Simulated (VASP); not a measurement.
# C on the N site in a supercell of GaN, part 4 of 17

Wanted: what C on the N site costs in GaN and how the lattice relaxes round it. The start is a cell from a database of measured crystal structures.

VASP 6.6.1, plane waves and PAW; the level of theory is named at each step.

So far. Step 2 (Relax the host again, on a new basis): The run ended after 3 ionic steps, 0.000 eV below its first step, once forces and stress met EDIFFG = -0.02.

The database entry behind the starting cell differs from later determinations by our own check (about 0.3 % short, ideal inner coordinate), so it need not match the best structure at ambient conditions.

### Step 4. The perfect supercell

Level of this step: PBE; plane waves and PAW (Ga, N) (VASP).

System of this step: GaN. The cell holds 72 atoms: 36 Ga and 36 N. Cell: a = 9.742 Å, b = 9.742 Å, c = 10.566 Å, α = 90.0°, β = 90.0°, γ = 120.0°. It derives from GaN.

The same cell, mesh and cutoff without the defect give the energy to subtract and, in a gapped host, the band edges to count from, so that most errors cancel.

The input, INCAR:

```
SYSTEM = GaN
PREC = Normal
ENCUT = 400
EDIFF = 1E-05
NELM = 120
ISMEAR = 0
SIGMA = 0.05
LREAL = Auto
ALGO = Fast
GGA = PE
NBANDS = 194
LORBIT = 11
LWAVE = .FALSE.
LCHARG = .FALSE.
```

The input, POSCAR:

```
GaN
1.0
    9.7424511399      0.0000000000      0.0000000000
   -4.8712255698      8.4372101820      0.0000000000
    0.0000000000      0.0000000000     10.5659880522
Ga N
36 36
Direct
    0.2222222222      0.1111111111      0.2495338676
    0.2222222222      0.1111111111      0.7495338676
    0.2222222222      0.4444444444      0.2495338676
    0.2222222222      0.4444444444      0.7495338676
    0.2222222222      0.7777777778      0.2495338676
    0.2222222222      0.7777777778      0.7495338676
    0.5555555556      0.1111111111      0.2495338676
    0.5555555556      0.1111111111      0.7495338676
    0.5555555556      0.4444444444      0.2495338676
    0.5555555556      0.4444444444      0.7495338676
    0.5555555556      0.7777777778      0.2495338676
    0.5555555556      0.7777777778      0.7495338676
    0.8888888889      0.1111111111      0.2495338676
    0.8888888889      0.1111111111      0.7495338676
    0.8888888889      0.4444444444      0.2495338676
    0.8888888889      0.4444444444      0.7495338676
    0.8888888889      0.7777777778      0.2495338676
    0.8888888889      0.7777777778      0.7495338676
    0.1111111111      0.2222222222      0.4995338676
    0.1111111111      0.2222222222      0.9995338676
    0.1111111111      0.5555555556      0.4995338676
    0.1111111111      0.5555555556      0.9995338676
    0.1111111111      0.8888888889      0.4995338676
    0.1111111111      0.8888888889      0.9995338676
    0.4444444444      0.2222222222      0.4995338676
    0.4444444444      0.2222222222      0.9995338676
    0.4444444444      0.5555555556      0.4995338676
    0.4444444444      0.5555555556      0.9995338676
    0.4444444444      0.8888888889      0.4995338676
    0.4444444444      0.8888888889      0.9995338676
    0.7777777778      0.2222222222      0.4995338676
    0.7777777778      0.2222222222      0.9995338676
    0.7777777778      0.5555555556      0.4995338676
    0.7777777778      0.5555555556      0.9995338676
    0.7777777778      0.8888888889      0.4995338676
    0.7777777778      0.8888888889      0.9995338676
    0.2222222222      0.1111111111      0.4379661324
    0.2222222222      0.1111111111      0.9379661324
    0.2222222222      0.4444444444      0.4379661324
    0.2222222222      0.4444444444      0.9379661324
    0.2222222222      0.7777777778      0.4379661324
    0.2222222222      0.7777777778      0.9379661324
    0.5555555556      0.1111111111      0.4379661324
    0.5555555556      0.1111111111      0.9379661324
    0.5555555556      0.4444444444      0.4379661324
    0.5555555556      0.4444444444      0.9379661324
    0.5555555556      0.7777777778      0.4379661324
    0.5555555556      0.7777777778      0.9379661324
    0.8888888889      0.1111111111      0.4379661324
    0.8888888889      0.1111111111      0.9379661324
    0.8888888889      0.4444444444      0.4379661324
    0.8888888889      0.4444444444      0.9379661324
    0.8888888889      0.7777777778      0.4379661324
    0.8888888889      0.7777777778      0.9379661324
    0.1111111111      0.2222222222      0.1879661324
    0.1111111111      0.2222222222      0.6879661324
    0.1111111111      0.5555555556      0.1879661324
    0.1111111111      0.5555555556      0.6879661324
    0.1111111111      0.8888888889      0.1879661324
    0.1111111111      0.8888888889      0.6879661324
    0.4444444444      0.2222222222      0.1879661324
    0.4444444444      0.2222222222      0.6879661324
    0.4444444444      0.5555555556      0.1879661324
    0.4444444444      0.5555555556      0.6879661324
    0.4444444444      0.8888888889      0.1879661324
    0.4444444444      0.8888888889      0.6879661324
    0.7777777778      0.2222222222      0.1879661324
    0.7777777778      0.2222222222      0.6879661324
    0.7777777778      0.5555555556      0.1879661324
    0.7777777778      0.5555555556      0.6879661324
    0.7777777778      0.8888888889      0.1879661324
    0.7777777778      0.8888888889      0.6879661324
```

The input, KPOINTS:

```
Automatic mesh
0
Gamma
2 2 1
0 0 0
```

PAW data sets: Ga and N (PBE family, release 64).

Launch:

```bash
$ export OMP_NUM_THREADS=5
$ mpirun -np 1 vasp_std
```

Log:

```text
[banner, memory and clock lines left out]
running    1 mpi-ranks, on    1 nodes
 distrk:  each k-point on    1 cores,    1 groups
 distr:  one band on    1 cores,    1 groups
 Offloading initialized ...    1 GPUs detected
 POSCAR found type information on POSCAR GaN
 POSCAR found :  2 types and      72 ions
 LDA part: xc-table for (Slater+PW92), standard interpolation
 POSCAR, INCAR and KPOINTS ok, starting setup
 FFT: planning ... GRIDC
 FFT: planning ... GRID_SOFT
 FFT: planning ... GRID
 WAVECAR not read
 entering main loop
       N       E                     dE             d eps       ncg     rms          rms(c)
DAV:   1     0.124231983724E+04    0.12423E+04   -0.11298E+05   776   0.108E+03
DAV:   2    -0.369438670235E+03   -0.16118E+04   -0.15320E+04   940   0.243E+02
DAV:   3    -0.505772768439E+03   -0.13633E+03   -0.13458E+03   960   0.739E+01
DAV:   4    -0.509400761276E+03   -0.36280E+01   -0.36095E+01  1040   0.118E+01
DAV:   5    -0.509465462871E+03   -0.64702E-01   -0.64576E-01   976   0.156E+00    0.530E+01
RMM:   6    -0.436157794012E+03    0.73308E+02   -0.28189E+02   835   0.269E+01    0.208E+01
RMM:   7    -0.439112984110E+03   -0.29552E+01   -0.50473E+01   936   0.115E+01    0.126E+01
RMM:   8    -0.438262888268E+03    0.85010E+00   -0.44870E+00   888   0.422E+00    0.250E+00
RMM:   9    -0.438210565403E+03    0.52323E-01   -0.93776E-01  1001   0.154E+00    0.110E+00
RMM:  10    -0.438231279060E+03   -0.20714E-01   -0.52048E-01   966   0.116E+00    0.785E-01
RMM:  11    -0.438225798819E+03    0.54802E-02   -0.12074E-01   946   0.687E-01    0.257E-01
RMM:  12    -0.438224417241E+03    0.13816E-02   -0.19108E-02  1008   0.229E-01    0.578E-02
RMM:  13    -0.438224764415E+03   -0.34717E-03   -0.35206E-03  1038   0.882E-02    0.248E-02
RMM:  14    -0.438224801254E+03   -0.36839E-04   -0.44923E-04   972   0.396E-02    0.310E-02
RMM:  15    -0.438224795111E+03    0.61424E-05   -0.85575E-05   881   0.168E-02
   1 F= -.43822480E+03 E0= -.43822480E+03  d E =-.143383E-15
```

Wall time 35 s (1 × NVIDIA H100 80GB HBM3, 81559 MiB with 1 MPI rank of AMD EPYC 7R13 (Zen 3), card shared with another run, shared host); peak memory 1.9 GiB.

OUTCAR, selected parts (step 4):

```text
  LATTYP: Found a hexagonal cell.
 ALAT       =     9.7424511399
 C/A-ratio  =     1.0845307716

 Found      2 irreducible k-points:

   k-points           NKPTS =      2   k-points in BZ     NKDIM =      2   number of bands    NBANDS=    194

   dimension x,y,z NGX =    48 NGY =   48 NGZ =   54
   dimension x,y,z NGXF=    96 NGYF=   96 NGZF=  108

   ENCUT  =  400.0 eV  29.40 Ry    5.42 a.u.  15.89 15.89 17.23*2*pi/ulx,y,z

   NELECT =     288.0000    total number of electrons

 E-fermi :   2.8156

 k-point     1 :       0.0000    0.0000    0.0000
  band No.  band energies     occupation
    ...
    140       2.0422      2.00000
    141       2.0422      2.00000
    142       2.5120      2.00000
    143       2.5313      2.00000
    144       2.5321      2.00000
    145       4.1485      0.00000
    146       6.5067      0.00000
    147       6.5067      0.00000
    148       6.5094      0.00000
    149       7.1828      0.00000
    ...

 k-point     2 :       0.5000    0.0000    0.0000
  band No.  band energies     occupation
    ...
    140       1.7142      2.00000
    141       2.2497      2.00000
    142       2.2497      2.00000
    143       2.3122      2.00000
    144       2.3122      2.00000
    145       5.7193      0.00000
    146       5.7193      0.00000
    147       6.8259      0.00000
    148       6.8260      0.00000
    149       7.1861      0.00000
    ...

  Total      -15.4504160    -15.4504160    -16.6035316     -0.0000000      0.0000000      0.0000000
  in kB      -28.5018821    -28.5018821    -30.6290719     -0.0000000      0.0000000      0.0000000
  external PRESSURE =     -29.2109453 kB  Pullay stress =       0.0000000 kB

  energy-cutoff  :      400.00
  volume of cell :      868.51
      direct lattice vectors                 reciprocal lattice vectors
     9.742451140  0.000000000  0.000000000     0.102643574  0.059261295 -0.000000000
    -4.871225570  8.437210182  0.000000000     0.000000000  0.118522590  0.000000000
     0.000000000  0.000000000 10.565988052     0.000000000 -0.000000000  0.094643302

 POSITION                                       TOTAL-FORCE (eV/Angst)
 -----------------------------------------------------------------------------------
      1.62374      0.93747      2.63657         0.000000      0.000000     -0.001927
      1.62374      0.93747      7.91957         0.000000      0.000000     -0.001927
      0.00000      3.74987      2.63657         0.000000     -0.000000     -0.001927
      0.00000      3.74987      7.91957        -0.000000      0.000000     -0.001927
     -1.62374      6.56227      2.63657        -0.000000      0.000000     -0.001927
     -1.62374      6.56227      7.91957         0.000000      0.000000     -0.001927
      4.87123      0.93747      2.63657         0.000000     -0.000000     -0.001927
      4.87123      0.93747      7.91957         0.000000      0.000000     -0.001927
      3.24748      3.74987      2.63657        -0.000000     -0.000000     -0.001927
      3.24748      3.74987      7.91957         0.000000      0.000000     -0.001927
      1.62374      6.56227      2.63657        -0.000000      0.000000     -0.001927
      1.62374      6.56227      7.91957        -0.000000      0.000000     -0.001927
      8.11871      0.93747      2.63657         0.000000     -0.000000     -0.001927
      8.11871      0.93747      7.91957         0.000000      0.000000     -0.001927
      6.49497      3.74987      2.63657        -0.000000     -0.000000     -0.001927
      6.49497      3.74987      7.91957        -0.000000      0.000000     -0.001927
      4.87123      6.56227      2.63657        -0.000000      0.000000     -0.001927
      4.87123      6.56227      7.91957         0.000000      0.000000     -0.001927
      0.00000      1.87494      5.27807        -0.000000     -0.000000     -0.001927
      0.00000      1.87494     10.56106         0.000000     -0.000000     -0.001927
     -1.62374      4.68734      5.27807        -0.000000     -0.000000     -0.001927
     -1.62374      4.68734     10.56106        -0.000000     -0.000000     -0.001927
     -3.24748      7.49974      5.27807         0.000000     -0.000000     -0.001927
     -3.24748      7.49974     10.56106        -0.000000     -0.000000     -0.001927
      3.24748      1.87494      5.27807        -0.000000     -0.000000     -0.001927
      3.24748      1.87494     10.56106         0.000000     -0.000000     -0.001927
      1.62374      4.68734      5.27807        -0.000000     -0.000000     -0.001927
      1.62374      4.68734     10.56106        -0.000000     -0.000000     -0.001927
     -0.00000      7.49974      5.27807         0.000000     -0.000000     -0.001927
     -0.00000      7.49974     10.56106        -0.000000     -0.000000     -0.001927
      6.49497      1.87494      5.27807        -0.000000     -0.000000     -0.001927
      6.49497      1.87494     10.56106         0.000000     -0.000000     -0.001927
      4.87123      4.68734      5.27807        -0.000000     -0.000000     -0.001927
      4.87123      4.68734     10.56106        -0.000000     -0.000000     -0.001927
      3.24748      7.49974      5.27807         0.000000     -0.000000     -0.001927
      3.24748      7.49974     10.56106        -0.000000     -0.000000     -0.001927
      1.62374      0.93747      4.62754        -0.000000      0.000000      0.001927
      1.62374      0.93747      9.91054         0.000000      0.000000      0.001927
[...]
-----------------------------------------------------------------------------------
    total drift:                                0.000113      0.000196      0.055167

  FREE ENERGIE OF THE ION-ELECTRON SYSTEM (eV)
  ---------------------------------------------------
  free  energy   TOTEN  =      -438.2247951112 eV

  energy  without entropy=     -438.2247951112  energy(sigma->0) =     -438.22479511

 total charge
# of ion       s       p       d       tot
------------------------------------------
    1        0.997   1.338   0.352   2.688
    2        0.997   1.338   0.352   2.688
    3        0.997   1.338   0.352   2.688
    4        0.997   1.338   0.352   2.688
    5        0.997   1.338   0.352   2.688
    6        0.997   1.338   0.352   2.688
    7        0.997   1.338   0.352   2.688
    8        0.997   1.338   0.352   2.688
    9        0.997   1.338   0.352   2.688
   10        0.997   1.338   0.352   2.688
   11        0.997   1.338   0.352   2.688
   12        0.997   1.338   0.352   2.688
   13        0.997   1.338   0.352   2.688
   14        0.997   1.338   0.352   2.688
   15        0.997   1.338   0.352   2.688
   16        0.997   1.338   0.352   2.688
   17        0.997   1.338   0.352   2.688
   18        0.997   1.338   0.352   2.688
   19        0.997   1.338   0.352   2.688
   20        0.997   1.338   0.352   2.688
   21        0.997   1.338   0.352   2.688
   22        0.997   1.338   0.352   2.688
   23        0.997   1.338   0.352   2.688
   24        0.997   1.338   0.352   2.688
   25        0.997   1.338   0.352   2.688
   26        0.997   1.338   0.352   2.688
   27        0.997   1.338   0.352   2.688
   28        0.997   1.338   0.352   2.688
   29        0.997   1.338   0.352   2.688
   30        0.997   1.338   0.352   2.688
   31        0.997   1.338   0.352   2.688
   32        0.997   1.338   0.352   2.688
   33        0.997   1.338   0.352   2.688
   34        0.997   1.338   0.352   2.688
   35        0.997   1.338   0.352   2.688
   36        0.997   1.338   0.352   2.688
   37        1.241   2.430   0.000   3.672
[...]
--------------------------------------------------
tot         80.598 135.669  12.676 228.943

[... 2 parts as in an earlier step ...]

[... 3 further parts left out ...]
```

Numbers from this step:

```
electronic cycles   : 15
electrons           : 288
free energy (TOTEN) : -438.2248 eV
Fermi energy        : 2.816 eV
gap on the k-mesh   : 1.616 eV
```

No direct gap is given, since this cell folds other wave vectors onto the zone centre.

At this cutoff and mesh the cell shows a pressure of -2.9 GPa, where the relaxation had removed it. It comes from the smaller basis, the coarser mesh or a moment that this cell holds.

The perfect cell has a gap of 1.62 eV on this mesh, with its valence-band top at 2.532 eV, and charged states follow.

(Continued in part 5 of 17.)

[Lines on the potential files, build, host, timing and source positions are cut from VASP's logs without a mark.]

[Logs are printed without paths, hosts, clocks, repeated set-up lines and the standing remarks that a program may print on its own settings, such as how far it seeks lower states.]

[Hosts, paths, dates, database ids (printed as entryN), source tags and the programs' standing remarks are cut or masked in the printed files.]

[In band tables of VASP the shares of atoms and orbitals are scaled to a sum of 1 inside the atoms' spheres.]

[Runs that stopped without an error message from VASP are left out.]
